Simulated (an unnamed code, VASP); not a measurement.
# MoS2 in two plane-wave programs, part 2 of 2

Wanted: the spread between two codes on one cell, functional and k mesh. Of the first pair: The structure shown is the start of the unnamed-code relaxation below; VASP solves that cell, so the two are compared at the walk's first step.

VASP 6.6.1 and the unnamed code.

So far: Set-up; the unnamed code: relaxation, PBEsol with D3(BJ); VASP: single point, PBEsol with D3(BJ), start cell, pair 1.

**3. VASP: single point, PBEsol with D3(BJ), start cell, pair 1 (continued)**

Level of this step: PBEsol with D3(BJ), no spin polarisation; plane waves and PAW (S, Mo_sv) (VASP).

Numbers of over 12 decimals in the logs are rounded to 6 here.

Parts of OUTCAR (step 3):

```text
ion  position               nearest neighbor table
   1  0.333  0.667  0.691-   5 2.41   5 2.41   5 2.41
   2  0.333  0.667  0.562-   5 2.41   5 2.41   5 2.41
   3  0.667  0.333  0.438-   6 2.41   6 2.41   6 2.41
   4  0.667  0.333  0.309-   6 2.41   6 2.41   6 2.41
   5  0.667  0.333  0.627-   1 2.41   1 2.41   2 2.41   2 2.41   1 2.41   2 2.41
   6  0.333  0.667  0.373-   4 2.41   4 2.41   3 2.41   3 2.41   4 2.41   3 2.41

  LATTYP: Found a hexagonal cell.
 ALAT       =     3.1690000000
 C/A-ratio  =     7.6656030293

 Subroutine GETGRP returns: Found 12 space group operations
 (whereof 12 operations were pure point group operations)

The static configuration has the point symmetry D_3d.

 Found     19 irreducible k-points:

   k-points           NKPTS =     19   k-points in BZ     NKDIM =     19   number of bands    NBANDS=     32

   dimension x,y,z NGX =    24 NGY =   24 NGZ =  160
   dimension x,y,z NGXF=    48 NGYF=   48 NGZF=  320

   ENCUT  =  400.0 eV  29.40 Ry    5.42 a.u.   5.17  5.17 39.61*2*pi/ulx,y,z

   NELECT =      52.0000    total number of electrons

 k-points in reciprocal lattice and weights: Automatic mesh
   0.00000000  0.00000000  0.00000000       0.007
   0.08333333  0.00000000  0.00000000       0.042
   0.16666667  0.00000000  0.00000000       0.042
   0.25000000  0.00000000  0.00000000       0.042
   0.33333333  0.00000000  0.00000000       0.042
   0.41666667  0.00000000  0.00000000       0.042
   0.50000000  0.00000000  0.00000000       0.021
   0.08333333  0.08333333  0.00000000       0.042
   0.16666667  0.08333333  0.00000000       0.083
[...]
0.33333333  0.25000000  0.00000000       0.083
   0.33333333  0.33333333  0.00000000       0.014

 average (electrostatic) potential at core
       1 -90.7485       2 -90.7703       3 -90.7703       4 -90.7485       5 -80.8111
       6 -80.8111

 E-fermi :   1.5793

 k-point     1 :       0.0000    0.0000    0.0000
  band No.  band energies     occupation
    ...
     22      -0.9656      2.00000
     23      -0.9655      2.00000
     24      -0.7880      2.00000
     25       0.2688      2.00000
     26       0.9505      2.00000
     27       3.2816      0.00000
     28       3.2816      0.00000
     29       3.2991      0.00000
     30       3.2995      0.00000
     31       3.5074      0.00000
    ...

 k-point     2 :       0.0833    0.0000    0.0000
  band No.  band energies     occupation
    ...
     22      -1.1316      2.00000
     23      -0.8223      2.00000
     24      -0.4299      2.00000
     25       0.2498      2.00000
     26       0.8093      2.00000
     27       3.1525      0.00000
     28       3.1686      0.00000
     29       3.2644      0.00000
     30       3.3223      0.00000
     31       3.3624      0.00000
    ...

 k-point     3 :       0.1667    0.0000    0.0000
  band No.  band energies     occupation
    ...
     22      -1.5219      2.00000
     23      -0.7821      2.00000
     24      -0.3722      2.00000
     25       0.0983      2.00000
     26       0.3452      2.00000
     27       2.7220      0.00000
     28       2.9492      0.00000
     29       3.0628      0.00000
     30       3.0918      0.00000
     31       3.2065      0.00000
    ...

 Edisp (eV)   -1.80965

  Total      -4.28468    -4.28468    -3.23137     0.00000     0.00000    -0.00000
  in kB     -32.49262   -32.49263   -24.50496     0.00000     0.00000    -0.00000
  external pressure =      -29.83 kB  Pullay stress =        0.00 kB

  energy-cutoff  :      400.00
  volume of cell :      211.27
      direct lattice vectors                 reciprocal lattice vectors
     3.169000000  0.000000000  0.000000000     0.315556958  0.182186862  0.000000000
    -1.584500000  2.744435000  0.000000000     0.000000000  0.364373724  0.000000000
     0.000000000  0.000000000 24.292296000     0.000000000  0.000000000  0.041165314

 POSITION                                       TOTAL-FORCE (eV/Angst)
 -----------------------------------------------------------------------------------
      0.00000      1.82962     16.79230         0.000000      0.000000     -0.379104
      0.00000      1.82962     13.66200         0.000000     -0.000000      0.274522
      1.58450      0.91481     10.63030         0.000000      0.000000     -0.274522
      1.58450      0.91481      7.50000        -0.000000     -0.000000      0.379104
      1.58450      0.91481     15.22715         0.000000     -0.000000     -0.048571
      0.00000      1.82962      9.06515        -0.000000      0.000000      0.048571
 -----------------------------------------------------------------------------------
    total drift:                                0.000000     -0.000000      0.000000

  FREE ENERGIE OF THE ION-ELECTRON SYSTEM (eV)
  ---------------------------------------------------
  free  energy   TOTEN  =       -48.6585443545 eV

  energy  without entropy=      -48.6585443545  energy(sigma->0) =      -48.65854435

 total charge
# of ion       s       p       d       tot
------------------------------------------
    1        1.357   2.318   0.000   3.675
    2        1.358   2.314   0.000   3.672
    3        1.358   2.314   0.000   3.672
    4        1.357   2.318   0.000   3.675
    5        2.294   6.221   3.954  12.469
    6        2.294   6.221   3.954  12.469
--------------------------------------------------
tot         10.018  21.707   7.909  39.633

[... 3 further parts left out ...]
```

**4. Differences**

Known differences besides the potentials themselves: the cutoff is 420 eV in the unnamed code and 400 eV in VASP; the unnamed code makes its cores anew for this functional, VASP keeps those of its PBE data sets. Total energies have different zeros and are not compared.

Forces (eV/Å; atoms numbered as in POSCAR):

```csv
atom,"unnamed code x, y, z","VASP x, y, z"
S1,"0.000, 0.000, -0.384","0.000, 0.000, -0.379"
S2,"0.000, 0.000, 0.278","0.000, 0.000, 0.275"
S3,"0.000, 0.000, -0.278","0.000, 0.000, -0.275"
S4,"0.000, 0.000, 0.384","0.000, 0.000, 0.379"
Mo5,"0.000, 0.000, -0.049","0.000, 0.000, -0.049"
Mo6,"0.000, 0.000, 0.049","0.000, 0.000, 0.049"
```

The forces differ by 2.0 meV/Å r.m.s., which is 1.3 % of the r.m.s. force of 0.157 eV/Å (both taken over all components). Where the cell holds vacuum, a pressure given here is an average over it and none of the material.

**5. The unnamed code: relaxation, PBEsol with D3(BJ)**

This run makes the geometry at which the two programs are then compared.

The structure compared here is the end of the unnamed-code relaxation.

This is the run of step 2 again, met here at its other cell.

**6. VASP: single point, PBEsol with D3(BJ), cell relaxed in part, pair 2**

The same cell, functional, mesh and smearing now go to VASP, with its own data sets.

The input, INCAR:

```
SYSTEM = MoS2
PREC = Accurate
ENCUT = 500
EDIFF = 1E-06
NELM = 120
ISMEAR = -1
SIGMA = 0.02
LREAL = .FALSE.
ALGO = Normal
GGA = PS
IVDW = 12
NBANDS = 32
LASPH = .TRUE.
LORBIT = 11
LWAVE = .FALSE.
LCHARG = .FALSE.
ISIF = 2
GGA_COMPAT = .FALSE.
EFERMI = MIDGAP
KPAR = 2
```

The input, POSCAR:

```
MoS2
1.0
    3.1128626619      0.0000000000      0.0000000000
   -1.5564313310      2.6958181437      0.0000000000
    0.0000000000      0.0000000000     24.2922960000
S Mo
4 2
Direct
    0.3333333333      0.6666666667      0.6850884435
    0.3333333333      0.6666666667      0.5563321520
    0.6666666667      0.3333333333      0.4436678480
    0.6666666667      0.3333333333      0.3149115565
    0.6666666667      0.3333333333      0.6207038907
    0.3333333333      0.6666666667      0.3792961093
```

The input, KPOINTS:

```
Automatic mesh
0
Gamma
12 12 1
0 0 0
```

The projector-augmented-wave data sets are S and Mo_sv (PBE family, release 64).

Launch:

```bash
> mpirun -np 2 vasp_std
```

The program printed:

```text
[banner, memory and clock lines left out]
running    2 mpi-ranks, on    1 nodes
[...]
[... a notice as in an earlier step ...]

 LDA part: xc-table for (Slater+PW92), standard interpolation
 POSCAR, INCAR and KPOINTS ok, starting setup
[...]
entering main loop
       N       E                     dE             d eps       ncg     rms          rms(c)
DAV:   1     0.435829454310E+03    0.43583E+03   -0.27815E+04  1504   0.137E+03
DAV:   2    -0.207736954123E+02   -0.45660E+03   -0.44570E+03  1568   0.340E+02
DAV:   3    -0.487442252820E+02   -0.27971E+02   -0.27663E+02  1536   0.769E+01
DAV:   4    -0.496150601509E+02   -0.87083E+00   -0.86794E+00  1560   0.135E+01
[...]
DAV:  21    -0.468252027261E+02   -0.15890E-04   -0.10885E-06  1064   0.192E-03    0.635E-04
DAV:  22    -0.468252064426E+02   -0.37165E-05   -0.16304E-07   936   0.102E-03    0.804E-04
DAV:  23    -0.468252071573E+02   -0.71470E-06   -0.42715E-08   768   0.754E-04
   1 F= -.48762351E+02 E0= -.48762351E+02  d E =-.296553E-12
```

OUTCAR, selected parts (step 6):

```text
 Edisp (eV)   -1.93714

  Total      -0.00057    -0.00057    -0.02315     0.00000     0.00000    -0.00000
  in kB      -0.00447    -0.00447    -0.18198     0.00000     0.00000    -0.00000
  external pressure =       -0.06 kB  Pullay stress =        0.00 kB

 POSITION                                       TOTAL-FORCE (eV/Angst)
 -----------------------------------------------------------------------------------
     -0.00000      1.79721     16.64237         0.000000      0.000000      0.001893
     -0.00000      1.79721     13.51459        -0.000000      0.000000      0.004339
      1.55643      0.89861     10.77771        -0.000000     -0.000000     -0.004339
      1.55643      0.89861      7.64992        -0.000000     -0.000000     -0.001893
      1.55643      0.89861     15.07832         0.000000     -0.000000      0.001430
     -0.00000      1.79721      9.21397         0.000000      0.000000     -0.001430
 -----------------------------------------------------------------------------------
    total drift:                               -0.000000      0.000000      0.000000

  FREE ENERGIE OF THE ION-ELECTRON SYSTEM (eV)
  ---------------------------------------------------
  free  energy   TOTEN  =       -48.7623507764 eV

  energy  without entropy=      -48.7623507764  energy(sigma->0) =      -48.76235078

[... 1 part as in an earlier step ...]

[... 2 further parts left out ...]
[key lines of the parts left out:]
E-fermi :   1.8761
```

**7. Differences**

What differs besides the data sets and the points named for the pairs above, as far as they apply: the cutoff is 420 eV in the unnamed code and 500 eV in VASP; the unnamed code's pressure holds a Pulay correction, VASP's none. Total energies have different zeros and are not compared.

The two programs side by side:

```csv
quantity,unnamed code,VASP,difference
pressure (GPa),0.00,-0.01,0.00
gap on the k mesh (eV),1.018,1.036,-0.018
```

The largest component of a force difference here is 3 meV/Å. A gap on the mesh is an upper bound, since the band edges may lie between its points. Where the cell holds vacuum, a pressure given here is an average over it and none of the material.

**8. What came out**

| Property | Result |
| --- | --- |
| r.m.s. force difference (single point, PBEsol with D3(BJ), start cell, pair 1) | 2 meV/Å |
| difference in gap on the k mesh (single point, PBEsol with D3(BJ), cell relaxed in part, pair 2) | -0.018 eV |

The difference in gap on the k mesh is -0.018 eV (single point, PBEsol with D3(BJ), cell relaxed in part, pair 2), within the 0.08 eV picked in this series as the mark of a large difference. How closely two codes agree says nothing of how well the functional describes the real material.

[Lines on the potential files, build, host, timing and source positions are cut from VASP's logs without a mark.]

[Logs are printed without paths, hosts, clocks, repeated set-up lines and the standing remarks that a program may print on its own settings, such as how far it seeks lower states.]

[Hosts, paths, dates, database ids (printed as entryN), source tags and the programs' standing remarks are cut or masked in the printed files.]

[VASP runs that did not converge can be left out without a line of their own.]
